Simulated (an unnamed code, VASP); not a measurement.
# Cross-check of WO3 (Pbcn) between VASP and the unnamed code, part 2 of 2

One calculation is typed for both programs; each brings its own data sets. How far apart do they land? Of the first pair: The structure shown is the start of the unnamed-code relaxation below; VASP solves that cell, so the two are compared at the walk's first step.

VASP 6.6.1 and the unnamed code.

So far. Step 4 (Side by side): The forces differ by 62 meV/Å r.m.s., which is 16.4 % of the r.m.s. force of 0.379 eV/Å (both taken over all components).

## (5) the unnamed code: relaxation, PBEsol

This run makes the geometry at which the two programs are then compared. The cell compared in this pair holds 438.11 Å³, against 458.80 Å³ for the pair before.

The structure compared here is the end of the unnamed-code relaxation.

This is the run of step 2 again, met here at its other cell.

## (6) VASP: single point, PBEsol, relaxed cell, pair 2

The same cell, functional, mesh and smearing now go to VASP, with its own data sets.

INCAR

```
SYSTEM = WO3
PREC = Accurate
ENCUT = 600
EDIFF = 1E-06
NELM = 120
ISMEAR = -1
SIGMA = 0.01
LREAL = Auto
ALGO = Normal
GGA = PS
NBANDS = 120
LASPH = .TRUE.
LORBIT = 11
LWAVE = .FALSE.
LCHARG = .FALSE.
ISIF = 2
GGA_COMPAT = .FALSE.
EFERMI = MIDGAP
KPAR = 4
```

POSCAR

```
WO3
1.0
    7.5936103014      0.0000000000      0.0000000000
    0.0000000000      7.6838904155      0.0000000000
    0.0000000000      0.0000000000      7.5084648832
W O
8 24
Direct
    0.7275045584      0.2744854008      0.4876124582
    0.7724954416      0.2255145992      0.9876124582
    0.2724954416      0.7255145992      0.5123875418
    0.2275045584      0.7744854008      0.0123875418
    0.7724954416      0.7744854008      0.4876124582
    0.7275045584      0.7255145992      0.9876124582
    0.2275045584      0.2255145992      0.5123875418
    0.2724954416      0.2744854008      0.0123875418
    0.9955403465      0.2431813759      0.4701514058
    0.5044596535      0.2568186241      0.9701514058
    0.0044596535      0.7568186241      0.5298485942
    0.4955403465      0.7431813759      0.0298485942
    0.0044596535      0.2431813759      0.0298485942
    0.4955403465      0.2568186241      0.5298485942
    0.9955403465      0.7568186241      0.9701514058
    0.5044596535      0.7431813759      0.4701514058
    0.7191774862      0.2520414939      0.2462524362
    0.7808225138      0.2479585061      0.7462524362
    0.2808225138      0.7479585061      0.7537475638
    0.2191774862      0.7520414939      0.2537475638
    0.7808225138      0.7520414939      0.2462524362
    0.7191774862      0.7479585061      0.7462524362
    0.2191774862      0.2479585061      0.7537475638
    0.2808225138      0.2520414939      0.2537475638
    0.2464118974      0.4948066841      0.5016155868
    0.7535881026      0.4948066841      0.9983844132
    0.2535881026      0.9948066841      0.5016155868
    0.2464118974      0.5051933159      0.0016155868
    0.7464118974      0.9948066841      0.9983844132
    0.7535881026      0.5051933159      0.4983844132
    0.2535881026      0.0051933159      0.0016155868
    0.7464118974      0.0051933159      0.4983844132
```

KPOINTS

```
Automatic mesh
0
Gamma
4 4 4
0 0 0
```

The projector-augmented-wave data sets are W and O (PBE family, release 64).

The run is started by

```bash
mpirun -np 4 vasp_std
```

Output:

```text
[banner, memory and clock lines left out]
running    4 mpi-ranks, on    1 nodes
[...]
[... a notice as in an earlier step ...]

 LDA part: xc-table for (Slater+PW92), standard interpolation
 POSCAR, INCAR and KPOINTS ok, starting setup
[...]
entering main loop
       N       E                     dE             d eps       ncg     rms          rms(c)
DAV:   1     0.147255759705E+04    0.14726E+04   -0.10846E+05  6496   0.168E+03
DAV:   2    -0.225397225849E+03   -0.16980E+04   -0.16340E+04  8368   0.413E+02
DAV:   3    -0.368400848706E+03   -0.14300E+03   -0.14153E+03  7560   0.120E+02
DAV:   4    -0.371817748136E+03   -0.34169E+01   -0.33991E+01  8072   0.204E+01
[...]
DAV:  14    -0.303769489226E+03   -0.43435E-04   -0.39690E-05  7640   0.181E-02    0.691E-03
DAV:  15    -0.303769492133E+03   -0.29063E-05   -0.36398E-06  6032   0.615E-03    0.761E-03
DAV:  16    -0.303769492060E+03    0.72549E-07   -0.13328E-06  3744   0.451E-03
   1 F= -.30376949E+03 E0= -.30376949E+03  d E =0.000000E+00
```

From OUTCAR (step 6):

```text
  Total        4.3516227      4.3043825      4.7238245      0.0000000      0.0000000      0.0000000
  in kB       15.9140674     15.7413080     17.2752250      0.0000000      0.0000000      0.0000000
  external PRESSURE =      16.3102002 kB  Pullay stress =       0.0000000 kB

 POSITION                                       TOTAL-FORCE (eV/Angst)
 -----------------------------------------------------------------------------------
      5.52439      2.10912      3.66122         0.191319     -0.202630      0.104414
      5.86603      1.73283      7.41545        -0.191319      0.202630      0.104414
      2.06922      5.57477      3.84724        -0.191319      0.202630     -0.104414
      1.72758      5.95106      0.09301         0.191319     -0.202630     -0.104414
      5.86603      5.95106      3.66122        -0.191319     -0.202630      0.104414
      5.52439      5.57477      7.41545         0.191319      0.202630      0.104414
      1.72758      1.73283      3.84724         0.191319      0.202630     -0.104414
      2.06922      2.10912      0.09301        -0.191319     -0.202630     -0.104414
      7.55975      1.86858      3.53012        -0.241421      0.009622     -0.052424
      3.83067      1.97337      7.28435         0.241421     -0.009622     -0.052424
      0.03386      5.81531      3.97835         0.241421     -0.009622      0.052424
      3.76294      5.71052      0.22412        -0.241421      0.009622      0.052424
      0.03386      1.86858      0.22412         0.241421      0.009622      0.052424
      3.76294      1.97337      3.97835        -0.241421     -0.009622      0.052424
[...]
-----------------------------------------------------------------------------------
    total drift:                                0.000000     -0.000000      0.000000

  FREE ENERGIE OF THE ION-ELECTRON SYSTEM (eV)
  ---------------------------------------------------
  free  energy   TOTEN  =      -303.7694920600 eV

  energy  without entropy=     -303.7694920600  energy(sigma->0) =     -303.76949206

[... 1 part as in an earlier step ...]

[... 2 further parts left out ...]
[key lines of the parts left out:]
E-fermi :   1.0925
```

The run ends at a pressure of 1.63 GPa, with forces up to 0.30 eV/Å.

## (7) Side by side

What differs besides the data sets and the points named for the pairs above, as far as they apply: the data sets hold 256 valence electrons in the unnamed code (on its default PAW (the set named soft_2) files) and 192 in VASP; the cutoff is 420 eV in the unnamed code and 600 eV in VASP (PREC = Accurate, projectors in real space); the unnamed code's pressure holds a Pulay correction, VASP's none. Total energies have different zeros and are not compared.

Both answers:

```
              quantity  unnamed  VASP  difference
        pressure (GPa)   -0.03   1.63       -1.66
gap on the k mesh (eV)   1.404  1.302      +0.102
```

Forces on 7 of the 32 atoms, those with the largest forces and the largest differences (eV/Å; atoms numbered as in POSCAR):

```
atom        unnamed x, y, z           VASP x, y, z
  W1   0.004, -0.005, 0.002   0.191, -0.203, 0.104
  W2   -0.004, 0.005, 0.002   -0.191, 0.203, 0.104
  W3  -0.004, 0.005, -0.002  -0.191, 0.203, -0.104
  W4  0.004, -0.005, -0.002  0.191, -0.203, -0.104
  W5  -0.004, -0.005, 0.002  -0.191, -0.203, 0.104
  W6    0.004, 0.005, 0.002    0.191, 0.203, 0.104
  W7   0.004, 0.005, -0.002   0.191, 0.203, -0.104
```

The forces differ by 144 meV/Å r.m.s., where the r.m.s. force is 0.002 eV/Å in the unnamed code and 0.146 eV/Å in VASP: the atoms lie near their places of rest in the unnamed code, so a percentage would say little (all taken over all components). A gap on the mesh is an upper bound, since the band edges may lie between its points; neither run holds spin-orbit coupling, which can move the band edges of a compound of W.

## (8) Outcome

```
r.m.s. force difference (single point, PBEsol, start cell, pair 1)           : 16 % of the r.m.s. force
r.m.s. force difference (single point, PBEsol, relaxed cell, pair 2)         : 144 meV/Å
difference in pressure (single point, PBEsol, relaxed cell, pair 2)          : -1.7 GPa
difference in gap on the k mesh (single point, PBEsol, relaxed cell, pair 2) : 0.10 eV
```

**Reading.** The r.m.s. force difference is 144 meV/Å (single point, PBEsol, relaxed cell, pair 2), beyond the 12 meV/Å picked in this series as the mark of a large difference. The data sets hold unlike numbers of valence electrons (256 in the unnamed code and 192 in VASP), so part of the differences may come from the potentials. What causes the difference of the single point, PBEsol, start cell, pair 1 pair stays open here. By the marks of this series, far apart in the single point, PBEsol, relaxed cell, pair 2 pair: the r.m.s. force difference, 144 meV/Å, the difference in pressure, -1.7 GPa and the difference in gap on the k mesh, 0.10 eV. What causes the difference of the single point, PBEsol, relaxed cell, pair 2 pair stays open here. Such differences can come from data sets, numerical settings and the points named under the comparisons, not from the functional's error against experiment.

[Lines on the potential files, build, host, timing and source positions are cut from VASP's logs without a mark.]

[Logs are printed without paths, hosts, clocks, repeated set-up lines and the standing remarks that a program may print on its own settings, such as how far it seeks lower states.]

[Hosts, paths, dates, database ids (printed as entryN), source tags and the programs' standing remarks are cut or masked in the printed files.]

[VASP runs that did not converge can be left out without a line of their own.]
